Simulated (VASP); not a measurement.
# ZnPt3 (P4/mmm) in VASP: further runs

Runs on ZnPt3. Level: PBEsol. Tasks: single point.

Everything below comes from runs of VASP 6.6.1. Logs are shortened: lines on timing, memory, paths and dates and some standing lists are left out, and cuts for length are marked.

### Step 1. The cell of the first run

The structure is tetragonal, space group P4/mmm (No. 123). The conventional cell has a = 3.978 Å, b = 3.978 Å, c = 3.873 Å, α = 90.00°, β = 90.00°, γ = 90.00°. Zn (site symmetry 4/mmm) has 12 Pt at 2.78 to 2.81 Å within 3.7 Å. Within 3.7 Å of Pt (site symmetry mmm) lie 4 Zn at 2.78 Å and 8 Pt at 2.78 to 2.81 Å. Within 3.7 Å of Pt (site symmetry 4/mmm) lie 8 Pt at 2.78 Å and 4 Zn at 2.81 Å.

### Step 2. Single point, PBEsol (15.32 Å³/atom)

INCAR reads:

```
SYSTEM = ZnPt3
  PREC = Accurate
  ENCUT = 520
  EDIFF = 1E-6
  ISMEAR = 0
  SIGMA = 0.15
  LREAL = .False.
  LASPH = .True.
  NELM = 60
  ALGO = Fast
  ISIF = 2
  LWAVE = .False.
  LCHARG = .True.
  GGA = PS
  LELF = .True.
  LVHAR = .True.
  NBANDS = 29
```

KPOINTS reads:

```
Automatic mesh
0
Gamma
  12 12 12
  0 0 0
```

POSCAR reads:

```
ZnPt3
1.0
    3.9776554732      0.0000000000      0.0000000000
    0.0000000000      3.9776554732      0.0000000000
    0.0000000000      0.0000000000      3.8726453687
Zn Pt
1 3
Direct
    0.0000000000      0.0000000000      0.0000000000
    0.0000000000      0.5000000000      0.5000000000
    0.5000000000      0.0000000000      0.5000000000
    0.5000000000      0.5000000000      0.0000000000
```

Potentials or basis: VASP PAW PBE potentials, release 64 (Zn, Pt).

Launch:

```bash
cat potpaw_PBE.64/Zn/POTCAR potpaw_PBE.64/Pt/POTCAR > POTCAR
mpirun -np 1 vasp_std > vasp.out
```

OUTCAR:

```text
SYSTEM = ZnPt3
   PREC = Accurate
   ENCUT = 520
   EDIFF = 1E-6
   ISMEAR = 0
   LREAL = .False.
   LASPH = .True.
   NELM = 60
   ISIF = 2
   GGA = PS

 ion  position               nearest neighbor table
   1  0.000  0.000  0.000-   2 2.78   3 2.78   2 2.78   3 2.78   2 2.78   2 2.78   3 2.78   3 2.78
                             4 2.81   4 2.81   4 2.81   4 2.81
   2  0.000  0.500  0.500-   1 2.78   4 2.78   1 2.78   4 2.78   1 2.78   1 2.78   4 2.78   4 2.78
                             3 2.81   3 2.81   3 2.81   3 2.81
   3  0.500  0.000  0.500-   1 2.78   4 2.78   1 2.78   4 2.78   4 2.78   4 2.78   1 2.78   1 2.78
                             2 2.81   2 2.81   2 2.81   2 2.81
   4  0.500  0.500  0.000-   2 2.78   3 2.78   2 2.78   3 2.78   3 2.78   3 2.78   2 2.78   2 2.78
                             1 2.81   1 2.81   1 2.81   1 2.81

  LATTYP: Found a simple tetragonal cell.
 ALAT       =     3.9776554732
 C/A-ratio  =     0.9736000000

  Lattice vectors:

 A1 = (   3.9776554732,   0.0000000000,   0.0000000000)
 A2 = (   0.0000000000,   3.9776554732,   0.0000000000)
 A3 = (   0.0000000000,   0.0000000000,   3.8726453687)

Analysis of symmetry for initial positions (statically):
=====================================================================
 Subroutine PRICEL returns:
 Original cell was already a primitive cell.

 Routine SETGRP: Setting up the symmetry group for a
 simple tetragonal supercell.

 Subroutine GETGRP returns: Found 16 space group operations
 (whereof 16 operations were pure point group operations)
 out of a pool of 16 trial point group operations.

The static configuration has the point symmetry D_4h.

Analysis of symmetry for dynamics (positions and initial velocities):
=====================================================================
 Subroutine PRICEL returns:
 Original cell was already a primitive cell.

 Routine SETGRP: Setting up the symmetry group for a
 simple tetragonal supercell.

 Subroutine GETGRP returns: Found 16 space group operations
 (whereof 16 operations were pure point group operations)
 out of a pool of 16 trial point group operations.

The dynamic configuration has the point symmetry D_4h.

 Subroutine INISYM returns: Found 16 space group operations
 (whereof 16 operations are pure point group operations),
 and found     1 'primitive' translations

----------------------------------------------------------------------------------------

                                     Primitive cell

  volume of cell :      61.2720

  direct lattice vectors                    reciprocal lattice vectors
     3.977655473  0.000000000  0.000000000     0.251404378  0.000000000  0.000000000
     0.000000000  3.977655473  0.000000000     0.000000000  0.251404378  0.000000000
     0.000000000  0.000000000  3.872645369     0.000000000  0.000000000  0.258221424

  length of vectors
     3.977655473  3.977655473  3.872645369     0.251404378  0.251404378  0.258221424

  position of ions in fractional coordinates (direct lattice)
     0.000000000  0.000000000  0.000000000
     0.000000000  0.500000000  0.500000000
     0.500000000  0.000000000  0.500000000
     0.500000000  0.500000000  0.000000000

  ion indices of the primitive-cell ions
   primitive index   ion index
                 1           1
                 2           2
                 3           3
                 4           4

----------------------------------------------------------------------------------------

 KPOINTS: Automatic mesh

Automatic generation of k-mesh.
 Grid dimensions read from file:
 generate k-points for:   12   12   12

 Generating k-lattice:

  Cartesian coordinates                     Fractional coordinates (reciprocal lattice)
     0.020950365  0.000000000  0.000000000     0.083333333  0.000000000  0.000000000
     0.000000000  0.020950365  0.000000000     0.000000000  0.083333333  0.000000000
     0.000000000  0.000000000  0.021518452     0.000000000  0.000000000  0.083333333

  Length of vectors
     0.020950365  0.020950365  0.021518452

  Shift w.r.t. Gamma in fractional coordinates (k-lattice)
     0.000000000  0.000000000  0.000000000

 Subroutine IBZKPT returns following result:
 ===========================================

 Found    196 irreducible k-points:

 Following reciprocal coordinates:
            Coordinates               Weight
  0.000000  0.000000  0.000000      1.000000
  0.083333  0.000000  0.000000      4.000000
  0.166667  0.000000  0.000000      4.000000
  0.250000  0.000000  0.000000      4.000000
  0.333333  0.000000  0.000000      4.000000
  0.416667  0.000000  0.000000      4.000000
[... 16 lines left out ...]
  0.333333  0.333333  0.000000      4.000000
  0.416667  0.333333  0.000000      8.000000
 [... further k-points ...]
   k-points           NKPTS =    196   k-points in BZ     NKDIM =    196   number of bands    NBANDS=     29
   number of dos      NEDOS =    301   number of ions     NIONS =      4
   total plane-waves  NPLWV =  27000
   dimension x,y,z NGX =    30 NGY =   30 NGZ =   30
   dimension x,y,z NGXF=    60 NGYF=   60 NGZF=   60
   ions per type =               1   3
   NGX,Y,Z   is equivalent  to a cutoff of  12.54, 12.54, 12.88 a.u.
   NGXF,Y,Z  is equivalent  to a cutoff of  25.08, 25.08, 25.76 a.u.
 SYSTEM =  ZnPt3
   PREC   = accura    normal or accurate (medium, high low for compatibility)
   ISTART =      0    job   : 0-new  1-cont  2-samecut
   ICHARG =      2    charge: 1-file 2-atom 10-const
   ISPIN  =      1    spin polarized calculation?
   LNONCOLLINEAR =      F non collinear calculations
   LSORBIT =      F    spin-orbit coupling
   LASPH  =      T    aspherical Exc in radial PAW
   ENCUT  =  520.0 eV  38.22 Ry    6.18 a.u.   7.40  7.40  7.20*2*pi/ulx,y,z
   NELM   =     60;   NELMIN=  2; NELMDL= -5     # of ELM steps
   EDIFF  = 0.1E-05   stopping-criterion for ELM
   LREAL  =      F    real-space projection
   EDIFFG = 0.1E-04   stopping-criterion for IOM
   NSW    =      0    number of steps for IOM
   IBRION =     -1    ionic relax: 0-MD 1-quasi-New 2-CG
   NFREE  =      0    steps in history (QN), initial steepest desc. (CG)
   ISIF   =      2    stress and relaxation
   ISYM   =      2    0-nonsym 1-usesym 2-fastsym
   POTIM  = 0.5000    time-step for ionic-motion
   TEBEG  =    0.0;   TEEND  =   0.0 temperature during run
   PSTRESS=    0.0 pullay stress
   NELECT =      42.0000    total number of electrons
   NUPDOWN=      -1.0000    fix difference up-down
   EMIN   =  10.00;   EMAX   =-10.00  energy-range for DOS
   EFERMI =   0.00;   METHOD = LEGACY
   ISMEAR =     0;   SIGMA  =   0.15  broadening in eV -4-tet -1-fermi 0-gaus
   EFERMI_NEDOS =   21; number of points for ismear=-14 and -15
   IALGO  =     68    algorithm
   IMIX   =      4    mixing-type and parameters
     AMIX     =   0.40;   BMIX     =  1.00
     AMIX_MAG =   1.60;   BMIX_MAG =  1.00
  volume/ion in A,a.u.               =      15.32       103.37
  Fermi-wavevector in a.u.,A,eV,Ry     =   1.443457  2.727739 28.348673  2.083569
  Thomas-Fermi vector in A             =   2.561863
   LORBIT       =      0    0 simple, 1 ext, 2 COOP (PROOUT), +10 PAW based schemes
   GGA     = PS    functional components
   LHFCALC =     F    Hartree Fock is set to
   AEXX    =    0.0000 exact exchange contribution
   IVDW    =     0    specifies the selected vdW correction
   LEPSILON=     F    determine dielectric tensor
   LRPA    =     F    only Hartree local field effects (RPA)
 non-spin polarized calculation
 RMM-DIIS sequential band-by-band and
 Gauss-broadening in eV      SIGMA  =   0.15
  energy-cutoff  :      520.00
  volume of cell :       61.27
 maximum number of plane-waves:      1683
 NGX is ok and might be reduce to    30
   NGX = 15   NGY = 15   NGZ = 15

 number of electron      42.0000012 magnetization

 Free energy of the ion-electron system (eV)
  ---------------------------------------------------
  ext. energy  EPLUGINS =         0.00000000
  ---------------------------------------------------
  free energy    TOTEN  =       -23.65611915 eV

  energy without entropy =      -23.61360963  energy(sigma->0) =      -23.63486439

 E-fermi :   8.4448     XC(G=0): -13.0808

 val. band max:        8.4422643531   @ k =   0.5000   0.5000   0.0833
 cond. band min:       8.4547835338   @ k =   0.4167   0.2500   0.1667
 fundamental gap:      0.0125191807
 Fermi energy:         8.4447732966

 k-point     1 :       0.0000    0.0000    0.0000
  band No.  band energies     occupation
      1      -1.3668      2.00000
      2       1.2633      2.00000
      3       1.2663      2.00000
      4       1.4836      2.00000
      5       1.4836      2.00000
      6       1.4901      2.00000
[... 21 lines left out ...]
     28      18.1734      0.00000
     29      18.1750      0.00000

 k-point     2 :       0.0833    0.0000    0.0000
  band No.  band energies     occupation
      1      -1.2823      2.00000
      2       1.2846      2.00000
      3       1.2925      2.00000
      4       1.4960      2.00000
      5       1.5054      2.00000
      6       1.5109      2.00000
[... 21 lines left out ...]
     28      18.1990      0.00000
     29      18.5131      0.00000

 k-point     3 :       0.1667    0.0000    0.0000
  band No.  band energies     occupation
      1      -1.0321      2.00000
      2       1.3404      2.00000
      3       1.3653      2.00000
      4       1.5307      2.00000
      5       1.5670      2.00000
      6       1.5699      2.00000
[... 21 lines left out ...]
     28      18.1309      0.00000
     29      18.5440      0.00000

 k-point     4 :       0.2500    0.0000    0.0000
  band No.  band energies     occupation
      1      -0.6269      2.00000
      2       1.4129      2.00000
      3       1.4632      2.00000
      4       1.5797      2.00000
      5       1.6556      2.00000
      6       1.6563      2.00000
[... 21 lines left out ...]
     28      18.1903      0.00000
     29      18.3290      0.00000

 k-point     5 :       0.3333    0.0000    0.0000
  band No.  band energies     occupation
      1      -0.0894      2.00000
      2       1.4684      2.00000
      3       1.5585      2.00000
      4       1.6308      2.00000
      5       1.7484      2.00000
      6       1.7526      2.00000
[... 21 lines left out ...]
     28      17.4589      0.00000
     29      18.3091      0.00000
[... 510 lines left out ...]
     28      18.0759      0.00000
     29      19.5909      0.00000

 k-point    22 :       0.5000    0.2500    0.0000
  band No.  band energies     occupation
      1       1.5073      2.00000
      2       1.5326      2.00000
      3       1.7622      2.00000
      4       1.7628      2.00000
      5       1.8543      2.00000
      6       2.0107      2.00000
[... 21 lines left out ...]
     28      18.1190      0.00000
     29      19.7925      0.00000

 k-point    23 :       0.3333    0.3333    0.0000
  band No.  band energies     occupation
      1       0.9642      2.00000
      2       1.6633      2.00000
      3       1.7760      2.00000
      4       1.8084      2.00000
      5       1.8102      2.00000
      6       1.8556      2.00000
[... 21 lines left out ...]
     28      18.9303      0.00000
     29      19.5375      0.00000

 k-point    24 :       0.4167    0.3333    0.0000
  band No.  band energies     occupation
      1       1.3992      2.00000
      2       1.7107      2.00000
      3       1.7999      2.00000
      4       1.8397      2.00000
      5       1.8493      2.00000
      6       1.9638      2.00000
[... 21 lines left out ...]
     28      18.6326      0.00000
     29      19.2321      0.00000

 [... further k-points ...]

------------------------ aborting loop because EDIFF is reached ----------------------------------------

  FORCE on cell =-STRESS in cart. coord.  units (eV):
  Direction    XX          YY          ZZ          XY          YZ          ZX
  --------------------------------------------------------------------------------------
  -------------------------------------------------------------------------------------
  Total       -4.4770316     -4.4770316     -3.7007608      0.0000000     -0.0000000      0.0000000
  in kB     -117.0681319   -117.0681319    -96.7697335      0.0000000     -0.0000000      0.0000000
  external PRESSURE =    -110.3019991 kB  Pullay stress =       0.0000000 kB

 VOLUME and BASIS-vectors are now :
 -----------------------------------------------------------------------------
  energy-cutoff  :      520.00
  volume of cell :       61.27
      direct lattice vectors                 reciprocal lattice vectors
     3.977655473  0.000000000  0.000000000     0.251404378  0.000000000  0.000000000
     0.000000000  3.977655473  0.000000000     0.000000000  0.251404378  0.000000000
     0.000000000  0.000000000  3.872645369     0.000000000  0.000000000  0.258221424

 POSITION                                       TOTAL-FORCE (eV/Angst)
 -----------------------------------------------------------------------------------
      0.00000      0.00000      0.00000         0.000000      0.000000      0.000000
      0.00000      1.98883      1.93632         0.000000      0.000000      0.000000
      1.98883      0.00000      1.93632         0.000000      0.000000      0.000000
      1.98883      1.98883      0.00000         0.000000      0.000000      0.000000
 -----------------------------------------------------------------------------------
    total drift:                                0.000000      0.000000     -0.000000

  FREE ENERGIE OF THE ION-ELECTRON SYSTEM (eV)
  ---------------------------------------------------
  free  energy   TOTEN  =       -23.6561191516 eV

  energy  without entropy=      -23.6136096280  energy(sigma->0) =      -23.63486439
```

Wall time 2.7 min (1 thread of Intel Xeon 6975P-C (Granite Rapids), shared host); peak memory 0.4 GiB.

What came out:

* Free energy: -23.6561 eV
* Pressure: -11.0 GPa
* Band gap on the k mesh: zero (bands 21 and 22 overlap by 1.21 eV)

Caveat: the cell stands under tension; the PAW data sets were made with another functional, which shifts forces and pressure a little; spin-orbit coupling is left out, which moves the levels of the heavy elements.

[end of part 1 of 2]
